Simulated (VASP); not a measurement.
# MoW7C8 (a cell with a defect) in VASP: single point with r2SCAN

Aim: the single point of MoW7C8 (a cell with a defect) with r2SCAN.

All numbers are computed with VASP 6.6.1; they aren't measurements. Logs are shortened: lines on timing, memory, paths and dates and some standing lists are left out, and cuts for length are marked.

### 1 The cell of the first run

The cell holds a defect, 16 atoms: a = 6.202 Å, b = 6.202 Å, c = 6.202 Å, α = 60.00°, β = 60.00°, γ = 60.00°.

### 2 Single point, r2SCAN

POSCAR

```
MoW7C8
1.0
    0.0000000000      4.3853680000      4.3853680000
    4.3853680000      0.0000000000      4.3853680000
    4.3853680000      4.3853680000      0.0000000000
Mo C W
1 8 7
Direct
    0.0000000000      0.0000000000      0.0000000000
    0.2500000000      0.2500000000      0.2500000000
    0.2515136054      0.2515136054      0.7484863946
    0.2515136054      0.7484863946      0.2515136054
    0.2515136054      0.7484863946      0.7484863946
    0.7484863946      0.2515136054      0.2515136054
    0.7484863946      0.2515136054      0.7484863946
    0.7484863946      0.7484863946      0.2515136054
    0.7500000000      0.7500000000      0.7500000000
    0.0000000000      0.0000000000      0.5000000000
    0.0000000000      0.5000000000      0.0000000000
    0.0000000000      0.5000000000      0.5000000000
    0.5000000000      0.0000000000      0.0000000000
    0.5000000000      0.0000000000      0.5000000000
    0.5000000000      0.5000000000      0.0000000000
    0.5000000000      0.5000000000      0.5000000000
```

INCAR.step1

```
PREC     = Accurate       # precision mode
ENCUT    = 580            # plane-wave cutoff, eV
ISMEAR   = -1             # smearing method
SIGMA    = 0.15           # smearing width, eV
LREAL    = False          # projectors in reciprocal space
LASPH    = True           # aspherical terms in the spheres
NELM     = 120            # most SCF steps
NBANDS   = 86             # bands
GGA      = PE             # functional
ALGO     = Normal         # electronic algorithm
EDIFF    = 1E-5           # SCF threshold, eV
LWAVE    = True           # write WAVECAR
LCHARG   = False          # write CHGCAR
GGA_COMPAT= False
```

INCAR.step2

```
PREC     = Accurate       # precision mode
ENCUT    = 580            # plane-wave cutoff, eV
EDIFF    = 1E-6           # SCF threshold, eV
ISMEAR   = -1             # smearing method
SIGMA    = 0.15           # smearing width, eV
LREAL    = False          # projectors in reciprocal space
LASPH    = True           # aspherical terms in the spheres
NELM     = 120            # most SCF steps
ALGO     = Normal         # electronic algorithm
ISIF     = 2              # what is computed and relaxed
LWAVE    = False          # write WAVECAR
LCHARG   = False          # write CHGCAR
METAGGA  = R2SCAN         # meta-GGA
LMIXTAU  = True         
NBANDS   = 86             # bands
ISTART   = 1            
GGA_COMPAT= False
```

KPOINTS

```
regular mesh
0
Gamma
  3 3 3
```

Potentials or basis: VASP PAW PBE potentials, release 64 (Mo_sv, C, W_sv).

Started as:

```console
cat potpaw_PBE.64/Mo_sv/POTCAR potpaw_PBE.64/C/POTCAR potpaw_PBE.64/W_sv/POTCAR > POTCAR
cp INCAR.step1 INCAR
mpirun -np 1 vasp_std > vasp.out
cp INCAR.step2 INCAR
mpirun -np 1 vasp_std > vasp.out
```

OUTCAR:

```text
PREC = Accurate
   ENCUT = 580
   EDIFF = 1E-6
   ISMEAR = -1
   LREAL = False
   LASPH = True
   NELM = 120
   ISIF = 2
   METAGGA = R2SCAN
   ISTART = 1

 ion  position               nearest neighbor table
   1  0.000  0.000  0.000-   3 2.21   4 2.21   5 2.21   6 2.21   7 2.21   8 2.21  10 3.10  11 3.10
                            13 3.10  10 3.10  12 3.10  14 3.10  11 3.10  12 3.10  15 3.10  13 3.10
   2  0.250  0.250  0.250-  10 2.19  11 2.19  12 2.19  13 2.19  14 2.19  15 2.19
   3  0.252  0.252  0.748-  16 2.18  12 2.19  13 2.19  14 2.19  11 2.19   1 2.21
   4  0.252  0.748  0.252-  16 2.18  12 2.19  13 2.19  15 2.19  10 2.19   1 2.21
   5  0.252  0.748  0.748-  16 2.18  11 2.19  14 2.19  15 2.19  10 2.19   1 2.21
   6  0.748  0.252  0.252-  16 2.18  11 2.19  14 2.19  15 2.19  10 2.19   1 2.21
   7  0.748  0.252  0.748-  16 2.18  12 2.19  13 2.19  15 2.19  10 2.19   1 2.21
   8  0.748  0.748  0.252-  16 2.18  12 2.19  13 2.19  14 2.19  11 2.19   1 2.21
   9  0.750  0.750  0.750-  10 2.19  11 2.19  12 2.19  13 2.19  14 2.19  15 2.19
  10  0.000  0.000  0.500-   2 2.19   9 2.19   5 2.19   6 2.19   7 2.19   4 2.19   1 3.10  12 3.10
                            14 3.10   1 3.10  11 3.10  13 3.10  11 3.10  12 3.10  16 3.10  13 3.10
  11  0.000  0.500  0.000-   2 2.19   9 2.19   5 2.19   6 2.19   8 2.19   3 2.19   1 3.10  12 3.10
                            15 3.10  10 3.10  12 3.10  16 3.10   1 3.10  10 3.10  13 3.10  13 3.10
  12  0.000  0.500  0.500-   2 2.19   9 2.19   4 2.19   7 2.19   8 2.19   3 2.19  10 3.10  11 3.10
                            16 3.10   1 3.10  11 3.10  15 3.10   1 3.10  10 3.10  14 3.10  14 3.10
  13  0.500  0.000  0.000-   2 2.19   9 2.19   4 2.19   7 2.19   8 2.19   3 2.19   1 3.10  14 3.10
                            15 3.10  10 3.10  14 3.10  16 3.10  11 3.10  15 3.10  16 3.10   1 3.10
  14  0.500  0.000  0.500-   2 2.19   9 2.19   5 2.19   6 2.19   8 2.19   3 2.19  10 3.10  13 3.10
                            16 3.10   1 3.10  13 3.10  15 3.10  12 3.10  15 3.10  16 3.10   1 3.10
  15  0.500  0.500  0.000-   2 2.19   9 2.19   5 2.19   6 2.19   7 2.19   4 2.19  11 3.10  13 3.10
                            16 3.10  12 3.10  14 3.10  16 3.10   1 3.10  13 3.10  14 3.10   1 3.10
  16  0.500  0.500  0.500-   3 2.18   4 2.18   5 2.18   6 2.18   7 2.18   8 2.18  12 3.10  14 3.10
                            15 3.10  11 3.10  13 3.10  15 3.10  10 3.10  13 3.10  14 3.10  10 3.10

  LATTYP: Found a face centered cubic cell.
 ALAT       =     8.7707360000

  Lattice vectors:

 A1 = (   0.0000000000,   4.3853680000,   4.3853680000)
 A2 = (   4.3853680000,   0.0000000000,   4.3853680000)
 A3 = (   4.3853680000,   4.3853680000,   0.0000000000)

Analysis of symmetry for initial positions (statically):
=====================================================================
 Subroutine PRICEL returns:
 Original cell was already a primitive cell.

 Routine SETGRP: Setting up the symmetry group for a
 face centered cubic supercell.

 Subroutine GETGRP returns: Found 48 space group operations
 (whereof 48 operations were pure point group operations)
 out of a pool of 48 trial point group operations.

The static configuration has the point symmetry O_h .

Analysis of symmetry for dynamics (positions and initial velocities):
=====================================================================
 Subroutine PRICEL returns:
 Original cell was already a primitive cell.

 Routine SETGRP: Setting up the symmetry group for a
 face centered cubic supercell.

 Subroutine GETGRP returns: Found 48 space group operations
 (whereof 48 operations were pure point group operations)
 out of a pool of 48 trial point group operations.

The dynamic configuration has the point symmetry O_h .

 Subroutine INISYM returns: Found 48 space group operations
 (whereof 48 operations are pure point group operations),
 and found     1 'primitive' translations

----------------------------------------------------------------------------------------

                                     Primitive cell

  volume of cell :     168.6740

  direct lattice vectors                    reciprocal lattice vectors
     0.000000000  4.385368000  4.385368000    -0.114015517  0.114015517  0.114015517
     4.385368000  0.000000000  4.385368000     0.114015517 -0.114015517  0.114015517
     4.385368000  4.385368000  0.000000000     0.114015517  0.114015517 -0.114015517

  length of vectors
     6.201846902  6.201846902  6.201846902     0.197480668  0.197480668  0.197480668

  position of ions in fractional coordinates (direct lattice)
     0.000000000  0.000000000  0.000000000
     0.250000000  0.250000000  0.250000000
     0.251513605  0.251513605  0.748486395
     0.251513605  0.748486395  0.251513605
     0.251513605  0.748486395  0.748486395
     0.748486395  0.251513605  0.251513605
[... 8 lines left out ...]
     0.500000000  0.500000000  0.000000000
     0.500000000  0.500000000  0.500000000

  ion indices of the primitive-cell ions
   primitive index   ion index
                 1           1
                 2           2
                 3           3
                 4           4
                 5           5
                 6           6
[... 8 lines left out ...]
                15          15
                16          16

----------------------------------------------------------------------------------------

 KPOINTS: regular mesh

Automatic generation of k-mesh.
 Grid dimensions read from file:
 generate k-points for:    3    3    3

 Generating k-lattice:

  Cartesian coordinates                     Fractional coordinates (reciprocal lattice)
    -0.038005172  0.038005172  0.038005172     0.333333333  0.000000000  0.000000000
     0.038005172 -0.038005172  0.038005172     0.000000000  0.333333333  0.000000000
     0.038005172  0.038005172 -0.038005172     0.000000000  0.000000000  0.333333333

  Length of vectors
     0.065826889  0.065826889  0.065826889

  Shift w.r.t. Gamma in fractional coordinates (k-lattice)
     0.000000000  0.000000000  0.000000000

 Subroutine IBZKPT returns following result:
 ===========================================

 Found      4 irreducible k-points:

 Following reciprocal coordinates:
            Coordinates               Weight
  0.000000  0.000000  0.000000      1.000000
  0.333333  0.000000  0.000000      8.000000
  0.333333  0.333333  0.000000      6.000000
 -0.333333  0.333333  0.000000     12.000000
   k-points           NKPTS =      4   k-points in BZ     NKDIM =      4   number of bands    NBANDS=     86
   number of dos      NEDOS =    301   number of ions     NIONS =     16
   total plane-waves  NPLWV = 125000
   dimension x,y,z NGX =    50 NGY =   50 NGZ =   50
   dimension x,y,z NGXF=   100 NGYF=  100 NGZF=  100
   ions per type =               1   8   7
   NGX,Y,Z   is equivalent  to a cutoff of  13.40, 13.40, 13.40 a.u.
   NGXF,Y,Z  is equivalent  to a cutoff of  26.81, 26.81, 26.81 a.u.
 SYSTEM =  unknown system
   PREC   = accura    normal or accurate (medium, high low for compatibility)
   ISTART =      1    job   : 0-new  1-cont  2-samecut
   ICHARG =      0    charge: 1-file 2-atom 10-const
   ISPIN  =      1    spin polarized calculation?
   LNONCOLLINEAR =      F non collinear calculations
   LSORBIT =      F    spin-orbit coupling
   LASPH  =      T    aspherical Exc in radial PAW
   ENCUT  =  580.0 eV  42.63 Ry    6.53 a.u.  12.18 12.18 12.18*2*pi/ulx,y,z
   NELM   =    120;   NELMIN=  2; NELMDL=  0     # of ELM steps
   EDIFF  = 0.1E-05   stopping-criterion for ELM
   LREAL  =      F    real-space projection
   EDIFFG = 0.1E-04   stopping-criterion for IOM
   NSW    =      0    number of steps for IOM
   IBRION =     -1    ionic relax: 0-MD 1-quasi-New 2-CG
   NFREE  =      0    steps in history (QN), initial steepest desc. (CG)
   ISIF   =      2    stress and relaxation
   ISYM   =      2    0-nonsym 1-usesym 2-fastsym
   POTIM  = 0.5000    time-step for ionic-motion
   TEBEG  =    0.0;   TEEND  =   0.0 temperature during run
   PSTRESS=    0.0 pullay stress
   NELECT =     144.0000    total number of electrons
   NUPDOWN=      -1.0000    fix difference up-down
   EMIN   =  10.00;   EMAX   =-10.00  energy-range for DOS
   EFERMI =   0.00;   METHOD = LEGACY
   ISMEAR =    -1;   SIGMA  =   0.15  broadening in eV -4-tet -1-fermi 0-gaus
   EFERMI_NEDOS =   21; number of points for ismear=-14 and -15
   IALGO  =     38    algorithm
   IMIX   =      4    mixing-type and parameters
     AMIX     =   0.40;   BMIX     =  1.00
     AMIX_MAG =   1.60;   BMIX_MAG =  1.00
  volume/ion in A,a.u.               =      10.54        71.14
  Fermi-wavevector in a.u.,A,eV,Ry     =   1.553029  2.934800 32.815887  2.411900
  Thomas-Fermi vector in A             =   2.657319
   LORBIT       =      0    0 simple, 1 ext, 2 COOP (PROOUT), +10 PAW based schemes
   METAGGA = R2SCAN    functional components
   LHFCALC =     F    Hartree Fock is set to
   AEXX    =    0.0000 exact exchange contribution
   IVDW    =     0    specifies the selected vdW correction
   LEPSILON=     F    determine dielectric tensor
   LRPA    =     F    only Hartree local field effects (RPA)
 non-spin polarized calculation
  energy-cutoff  :      580.00
  volume of cell :      168.67
 maximum number of plane-waves:      5381
 NGX is ok and might be reduce to    50
   NGX = 25   NGY = 25   NGZ = 25

 number of electron     144.0000009 magnetization

 Free energy of the ion-electron system (eV)
  ---------------------------------------------------
  ext. energy  EPLUGINS =         0.00000000
  ---------------------------------------------------
  free energy    TOTEN  =      -460.04873541 eV

  energy without entropy =     -459.30972563  energy(sigma->0) =     -459.67923052

 E-fermi :  12.4344     XC(G=0): -14.8082

 val. band max:       12.4113588224   @ k =   0.3333   0.3333   0.0000
 cond. band min:      12.6327599873   @ k =  -0.3333   0.3333   0.0000
 fundamental gap:      0.2214011649
 Fermi energy:        12.4343622639

 k-point     1 :       0.0000    0.0000    0.0000
  band No.  band energies     occupation
      1     -64.9965      2.00000
      2     -64.9664      2.00000
      3     -64.9664      2.00000
      4     -64.9664      2.00000
      5     -64.9526      2.00000
      6     -64.9526      2.00000
[... 76 lines left out ...]
     83      13.5606      0.00110
     84      14.6013      0.00000

 k-point     2 :       0.3333    0.0000    0.0000
  band No.  band energies     occupation
      1     -64.9886      2.00000
      2     -64.9735      2.00000
      3     -64.9629      2.00000
      4     -64.9629      2.00000
      5     -64.9560      2.00000
      6     -64.9560      2.00000
[... 76 lines left out ...]
     83      14.7149      0.00000
     84      14.7149      0.00000

 k-point     3 :       0.3333    0.3333    0.0000
  band No.  band energies     occupation
      1     -64.9864      2.00000
      2     -64.9664      2.00000
      3     -64.9664      2.00000
      4     -64.9664      2.00000
      5     -64.9617      2.00000
      6     -64.9526      2.00000
[... 76 lines left out ...]
     83      14.1547      0.00002
     84      14.3625      0.00001

 k-point     4 :      -0.3333    0.3333    0.0000
  band No.  band energies     occupation
      1     -64.9786      2.00000
      2     -64.9768      2.00000
      3     -64.9670      2.00000
      4     -64.9629      2.00000
      5     -64.9583      2.00000
      6     -64.9560      2.00000
[... 76 lines left out ...]
     83      14.2094      0.00001
     84      14.6383      0.00000
 [bands above 84 left out]

------------------------ aborting loop because EDIFF is reached ----------------------------------------

  FORCE on cell =-STRESS in cart. coord.  units (eV):
  Direction    XX          YY          ZZ          XY          YZ          ZX
  --------------------------------------------------------------------------------------
  -------------------------------------------------------------------------------------
  Total       -2.7671148     -2.7671148     -2.7671148      0.0000000     -0.0000000      0.0000000
  in kB      -26.2838895    -26.2838895    -26.2838895      0.0000000     -0.0000000      0.0000000
  external PRESSURE =     -26.2838895 kB  Pullay stress =       0.0000000 kB

 VOLUME and BASIS-vectors are now :
 -----------------------------------------------------------------------------
  energy-cutoff  :      580.00
  volume of cell :      168.67
      direct lattice vectors                 reciprocal lattice vectors
     0.000000000  4.385368000  4.385368000    -0.114015517  0.114015517  0.114015517
     4.385368000  0.000000000  4.385368000     0.114015517 -0.114015517  0.114015517
     4.385368000  4.385368000  0.000000000     0.114015517  0.114015517 -0.114015517

 POSITION                                       TOTAL-FORCE (eV/Angst)
 -----------------------------------------------------------------------------------
      0.00000      0.00000      0.00000         0.000000     -0.000000      0.000000
      2.19268      2.19268      2.19268         0.000000      0.000000      0.000000
      4.38537      4.38537      2.20596         0.000000      0.000000     -0.008504
      4.38537      2.20596      4.38537         0.000000     -0.008504      0.000000
      6.56478      4.38537      4.38537         0.008504      0.000000      0.000000
      2.20596      4.38537      4.38537        -0.008504      0.000000      0.000000
[... 8 lines left out ...]
      2.19268      2.19268      4.38537         0.000000     -0.000000      0.000000
      4.38537      4.38537      4.38537         0.000000     -0.000000      0.000000
 -----------------------------------------------------------------------------------
    total drift:                                0.000000     -0.000000      0.000000

  FREE ENERGIE OF THE ION-ELECTRON SYSTEM (eV)
  ---------------------------------------------------
  free  energy   TOTEN  =      -460.0487354051 eV

  energy  without entropy=     -459.3097256336  energy(sigma->0) =     -459.67923052
```

It took 3.8 min on 1 thread of Intel Xeon 6975P-C (Granite Rapids), shared host; peak memory 0.41 GiB.

Results:

```
Free energy            : -460.0487 eV
Pressure               : -2.6 GPa
Largest force          : 0.009 eV/Å
Band gap on the k mesh : zero (bands 72 and 73 overlap by 0.55 eV)
```

Forces in eV/Å, atoms in the order of the input:
```
Mo   0.000  0.000  0.000
C    0.000  0.000  0.000
C    0.000  0.000 -0.009
C    0.000 -0.009  0.000
C    0.009  0.000  0.000
C   -0.009  0.000  0.000
C    0.000  0.009  0.000
C    0.000  0.000  0.009
C    0.000  0.000  0.000
W    0.000  0.000  0.000
W    0.000  0.000  0.000
W    0.000  0.000  0.000
W    0.000  0.000  0.000
W    0.000  0.000  0.000
W    0.000  0.000  0.000
W    0.000  0.000  0.000
```

Caveat: the k points lie up to 0.41 Å⁻¹ apart, too coarse for converged energies and pressures of a metal; the PAW data sets were made with another functional, which shifts forces and pressure a little; spin-orbit coupling is left out, which moves the levels of the heavy elements.
